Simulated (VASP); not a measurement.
# LiAg3 (Pm-3m) in VASP: a series of runs, part 2 of 2

VASP 6.6.1. Earlier steps stand in the parts before.

## Step 3: Single point, r2SCAN

File POSCAR:

```
LiAg3
1.0
    8.0902550800      0.0000000000      0.0000000000
    0.0000000000      8.0902550800      0.0000000000
    0.0000000000      0.0000000000      4.0451275400
Li Ag
4 12
Direct
    0.0000000000      0.0000000000      0.0000000000
    0.0000000000      0.5000000000      0.0000000000
    0.5000000000      0.0000000000      0.0000000000
    0.5000000000      0.5000000000      0.0000000000
    0.0000000000      0.2500000000      0.5000000000
    0.2500000000      0.0000000000      0.5000000000
    0.2500000000      0.2500000000      0.0000000000
    0.0000000000      0.7500000000      0.5000000000
    0.2500000000      0.5000000000      0.5000000000
    0.2500000000      0.7500000000      0.0000000000
    0.5000000000      0.2500000000      0.5000000000
    0.7500000000      0.0000000000      0.5000000000
    0.7500000000      0.2500000000      0.0000000000
    0.5000000000      0.7500000000      0.5000000000
    0.7500000000      0.5000000000      0.5000000000
    0.7500000000      0.7500000000      0.0000000000
```

File INCAR.step1:

```
ALGO = Normal
EDIFF = 1E-5
ENCUT = 830
GGA = PE
GGA_COMPAT = False
ISMEAR = -1
LASPH = True
LCHARG = False
LREAL = False
LWAVE = True
NBANDS = 86
NELM = 120
PREC = Accurate
SIGMA = 0.05
```

File INCAR.step2:

```
ALGO = Normal
EDIFF = 1E-6
ENCUT = 830
GGA_COMPAT = False
ISIF = 2
ISMEAR = -1
ISTART = 1
LASPH = True
LCHARG = False
LMIXTAU = True
LREAL = False
LWAVE = False
METAGGA = R2SCAN
NBANDS = 86
NELM = 120
PREC = Accurate
SIGMA = 0.05
```

File KPOINTS:

```
k-points
0
Gamma
  2 2 4
```

Potentials or basis: VASP PAW PBE potentials, release 64 (Li_sv, Ag).

The run is started by

```bash
$ cat potpaw_PBE.64/Li_sv/POTCAR potpaw_PBE.64/Ag/POTCAR > POTCAR
$ cp INCAR.step1 INCAR
$ mpirun -np 1 vasp_std > vasp.out
$ cp INCAR.step2 INCAR
$ mpirun -np 1 vasp_std > vasp.out
```

OUTCAR:

```text
EDIFF = 1E-6
   ENCUT = 830
   ISIF = 2
   ISMEAR = -1
   ISTART = 1
   LASPH = True
   LREAL = False
   METAGGA = R2SCAN
   NELM = 120
   PREC = Accurate

 ion  position               nearest neighbor table
   1  0.000  0.000  0.000-   5 2.86   6 2.86   7 2.86   8 2.86  10 2.86  12 2.86  13 2.86  16 2.86
                             5 2.86   6 2.86   8 2.86  12 2.86
   2  0.000  0.500  0.000-   5 2.86   7 2.86   8 2.86   9 2.86  10 2.86  13 2.86  15 2.86  16 2.86
                             5 2.86   8 2.86   9 2.86  15 2.86
   3  0.500  0.000  0.000-   6 2.86   7 2.86  10 2.86  11 2.86  12 2.86  13 2.86  14 2.86  16 2.86
                             6 2.86  11 2.86  12 2.86  14 2.86
   4  0.500  0.500  0.000-   7 2.86   9 2.86  10 2.86  11 2.86  13 2.86  14 2.86  15 2.86  16 2.86
                             9 2.86  11 2.86  14 2.86  15 2.86
   5  0.000  0.250  0.500-   1 2.86   2 2.86   6 2.86   7 2.86   9 2.86  12 2.86  13 2.86  15 2.86
                             1 2.86   2 2.86   7 2.86  13 2.86
   6  0.250  0.000  0.500-   1 2.86   3 2.86   5 2.86   7 2.86   8 2.86  10 2.86  11 2.86  14 2.86
                             1 2.86   3 2.86   7 2.86  10 2.86
   7  0.250  0.250  0.000-   1 2.86   2 2.86   3 2.86   4 2.86   5 2.86   6 2.86   9 2.86  11 2.86
                             5 2.86   6 2.86   9 2.86  11 2.86
   8  0.000  0.750  0.500-   1 2.86   2 2.86   6 2.86   9 2.86  10 2.86  12 2.86  15 2.86  16 2.86
                             1 2.86   2 2.86  10 2.86  16 2.86
   9  0.250  0.500  0.500-   2 2.86   4 2.86   5 2.86   7 2.86   8 2.86  10 2.86  11 2.86  14 2.86
                             2 2.86   4 2.86   7 2.86  10 2.86
  10  0.250  0.750  0.000-   1 2.86   2 2.86   3 2.86   4 2.86   6 2.86   8 2.86   9 2.86  14 2.86
                             6 2.86   8 2.86   9 2.86  14 2.86
  11  0.500  0.250  0.500-   3 2.86   4 2.86   6 2.86   7 2.86   9 2.86  12 2.86  13 2.86  15 2.86
                             3 2.86   4 2.86   7 2.86  13 2.86
  12  0.750  0.000  0.500-   1 2.86   3 2.86   5 2.86   8 2.86  11 2.86  13 2.86  14 2.86  16 2.86
                             1 2.86   3 2.86  13 2.86  16 2.86
  13  0.750  0.250  0.000-   1 2.86   2 2.86   3 2.86   4 2.86   5 2.86  11 2.86  12 2.86  15 2.86
                             5 2.86  11 2.86  12 2.86  15 2.86
  14  0.500  0.750  0.500-   3 2.86   4 2.86   6 2.86   9 2.86  10 2.86  12 2.86  15 2.86  16 2.86
                             3 2.86   4 2.86  10 2.86  16 2.86
  15  0.750  0.500  0.500-   2 2.86   4 2.86   5 2.86   8 2.86  11 2.86  13 2.86  14 2.86  16 2.86
                             2 2.86   4 2.86  13 2.86  16 2.86
  16  0.750  0.750  0.000-   1 2.86   2 2.86   3 2.86   4 2.86   8 2.86  12 2.86  14 2.86  15 2.86
                             8 2.86  12 2.86  14 2.86  15 2.86

  LATTYP: Found a simple tetragonal cell.
 ALAT       =     8.0902550800
 C/A-ratio  =     0.5000000000

  Lattice vectors:

 A1 = (   8.0902550800,   0.0000000000,   0.0000000000)
 A2 = (   0.0000000000,   8.0902550800,   0.0000000000)
 A3 = (   0.0000000000,   0.0000000000,   4.0451275400)

Analysis of symmetry for initial positions (statically):
=====================================================================
 Subroutine PRICEL returns following result:

  LATTYP: Found a simple cubic cell.
 ALAT       =     4.0451275400

  Lattice vectors:

 A1 = (   4.0451275400,   0.0000000000,   0.0000000000)
 A2 = (   0.0000000000,   4.0451275400,   0.0000000000)
 A3 = (   0.0000000000,   0.0000000000,   4.0451275400)

   4 primitive cells build up your supercell.

 Routine SETGRP: Setting up the symmetry group for a
 simple tetragonal supercell.

 Subroutine GETGRP returns: Found 16 space group operations
 (whereof 16 operations were pure point group operations)
 out of a pool of 16 trial point group operations.
[... 97 lines left out ...]
   total plane-waves  NPLWV = 256000
   dimension x,y,z NGX =    80 NGY =   80 NGZ =   40
   dimension x,y,z NGXF=   160 NGYF=  160 NGZF=   80
   ions per type =               4  12
   NGX,Y,Z   is equivalent  to a cutoff of  16.44, 16.44, 16.44 a.u.
   NGXF,Y,Z  is equivalent  to a cutoff of  32.88, 32.88, 32.88 a.u.
 SYSTEM =  unknown system
   PREC   = accura    normal or accurate (medium, high low for compatibility)
   ISTART =      1    job   : 0-new  1-cont  2-samecut
   ICHARG =      0    charge: 1-file 2-atom 10-const
   ISPIN  =      1    spin polarized calculation?
   LNONCOLLINEAR =      F non collinear calculations
   LSORBIT =      F    spin-orbit coupling
   LASPH  =      T    aspherical Exc in radial PAW
   ENCUT  =  830.0 eV  61.00 Ry    7.81 a.u.  19.00 19.00  9.50*2*pi/ulx,y,z
   NELM   =    120;   NELMIN=  2; NELMDL=  0     # of ELM steps
   EDIFF  = 0.1E-05   stopping-criterion for ELM
   LREAL  =      F    real-space projection
   EDIFFG = 0.1E-04   stopping-criterion for IOM
   NSW    =      0    number of steps for IOM
   IBRION =     -1    ionic relax: 0-MD 1-quasi-New 2-CG
   NFREE  =      0    steps in history (QN), initial steepest desc. (CG)
   ISIF   =      2    stress and relaxation
   ISYM   =      2    0-nonsym 1-usesym 2-fastsym
   POTIM  = 0.5000    time-step for ionic-motion
   TEBEG  =    0.0;   TEEND  =   0.0 temperature during run
   PSTRESS=    0.0 pullay stress
   NELECT =     144.0000    total number of electrons
   NUPDOWN=      -1.0000    fix difference up-down
   EMIN   =  10.00;   EMAX   =-10.00  energy-range for DOS
   EFERMI =   0.00;   METHOD = LEGACY
   ISMEAR =    -1;   SIGMA  =   0.05  broadening in eV -4-tet -1-fermi 0-gaus
   EFERMI_NEDOS =   21; number of points for ismear=-14 and -15
   IALGO  =     38    algorithm
   IMIX   =      4    mixing-type and parameters
     AMIX     =   0.40;   BMIX     =  1.00
     AMIX_MAG =   1.60;   BMIX_MAG =  1.00
  volume/ion in A,a.u.               =      16.55       111.67
  Fermi-wavevector in a.u.,A,eV,Ry     =   1.336319  2.525277 24.296579  1.785748
  Thomas-Fermi vector in A             =   2.464955
   LORBIT       =      0    0 simple, 1 ext, 2 COOP (PROOUT), +10 PAW based schemes
   METAGGA = R2SCAN    functional components
   LHFCALC =     F    Hartree Fock is set to
   AEXX    =    0.0000 exact exchange contribution
   IVDW    =     0    specifies the selected vdW correction
   LEPSILON=     F    determine dielectric tensor
   LRPA    =     F    only Hartree local field effects (RPA)
 non-spin polarized calculation
  energy-cutoff  :      830.00
  volume of cell :      264.76
 maximum number of plane-waves:     14436
 NGX is ok and might be reduce to    80
   NGX = 39   NGY = 39   NGZ = 19

 number of electron     144.0000029 magnetization

 Free energy of the ion-electron system (eV)
  ---------------------------------------------------
  ext. energy  EPLUGINS =         0.00000000
  ---------------------------------------------------
  free energy    TOTEN  =      -267.45255546 eV

  energy without entropy =     -267.40913747  energy(sigma->0) =     -267.43084647

 E-fermi :   6.9148     XC(G=0): -11.9532

 val. band max:        6.8299944248   @ k =   0.0000   0.0000   0.5000
 cond. band min:       7.0195999788   @ k =   0.5000   0.0000   0.2500
 fundamental gap:      0.1896055539
 Fermi energy:         6.9147981712

 k-point     1 :       0.0000    0.0000    0.0000
  band No.  band energies     occupation
      1     -40.8285      2.00000
      2     -40.8282      2.00000
      3     -40.8282      2.00000
      4     -40.8280      2.00000
      5      -0.6524      2.00000
      6       0.2067      2.00000
[... 772 lines left out ...]
     83      10.4010      0.00000
     84      10.4010      0.00000
 [bands above 84 left out]

------------------------ aborting loop because EDIFF is reached ----------------------------------------

  FORCE on cell =-STRESS in cart. coord.  units (eV):
  Direction    XX          YY          ZZ          XY          YZ          ZX
  --------------------------------------------------------------------------------------
  -------------------------------------------------------------------------------------
  Total       -0.9821116     -0.9821116     -0.9821139      0.0000000      0.0000000      0.0000000
  in kB       -5.9431237     -5.9431237     -5.9431375      0.0000000      0.0000000      0.0000000
  external PRESSURE =      -5.9431283 kB  Pullay stress =       0.0000000 kB

 VOLUME and BASIS-vectors are now :
 -----------------------------------------------------------------------------
  energy-cutoff  :      830.00
  volume of cell :      264.76
      direct lattice vectors                 reciprocal lattice vectors
     8.090255080  0.000000000  0.000000000     0.123605497  0.000000000  0.000000000
     0.000000000  8.090255080  0.000000000     0.000000000  0.123605497  0.000000000
     0.000000000  0.000000000  4.045127540     0.000000000  0.000000000  0.247210994

 POSITION                                       TOTAL-FORCE (eV/Angst)
 -----------------------------------------------------------------------------------
      0.00000      0.00000      0.00000        -0.000000      0.000000     -0.000000
      0.00000      4.04513      0.00000        -0.000000      0.000000     -0.000000
      4.04513      0.00000      0.00000        -0.000000      0.000000      0.000000
      4.04513      4.04513      0.00000        -0.000000      0.000000     -0.000000
      0.00000      2.02256      2.02256        -0.000000      0.000000     -0.000000
      2.02256      0.00000      2.02256        -0.000000      0.000000      0.000000
[... 8 lines left out ...]
      6.06769      4.04513      2.02256        -0.000000      0.000000      0.000000
      6.06769      6.06769      0.00000        -0.000000     -0.000000     -0.000000
 -----------------------------------------------------------------------------------
    total drift:                               -0.000000      0.000000     -0.000000

  FREE ENERGIE OF THE ION-ELECTRON SYSTEM (eV)
  ---------------------------------------------------
  free  energy   TOTEN  =      -267.4525554633 eV

  energy  without entropy=     -267.4091374721  energy(sigma->0) =     -267.43084647
```

Run time: 24 min. Hardware: 1 thread of Intel Xeon 6975P-C (Granite Rapids), shared host; peak memory 0.75 GiB.

What came out:

```
Free energy            : -267.4526 eV
Pressure               : -0.6 GPa
Band gap on the k mesh : zero (bands 72 and 73 overlap by 1.28 eV)
```

Levels at points of the mesh, in eV from the Fermi level:
```csv
k point,band 70,band 71,band 72,band 73,band 74,band 75
"(0.00, 0.00, 0.00)",-2.20,-0.61,-0.61,-0.08,1.72,1.72
"(0.50, 0.00, 0.00)",-2.55,-0.90,-0.90,1.95,1.95,2.75
"(0.50, 0.50, 0.00)",0.10,0.10,0.10,0.20,0.20,0.20
"(0.00, 0.00, 0.50)",-0.61,-0.61,-0.61,-0.40,-0.38,-0.38
"(0.50, 0.00, 0.50)",-1.50,-0.53,-0.53,-0.53,-0.53,-0.22
"(0.50, 0.50, 0.50)",-2.10,-2.10,-2.10,1.96,1.96,1.96
```

Caveat: the k points lie up to 0.39 Å⁻¹ apart, too coarse for converged energies and pressures of a metal; the PAW data sets were made with another functional, which shifts forces and pressure a little.

The gap in the log of VASP goes by the Fermi energy; the results here count the filled bands.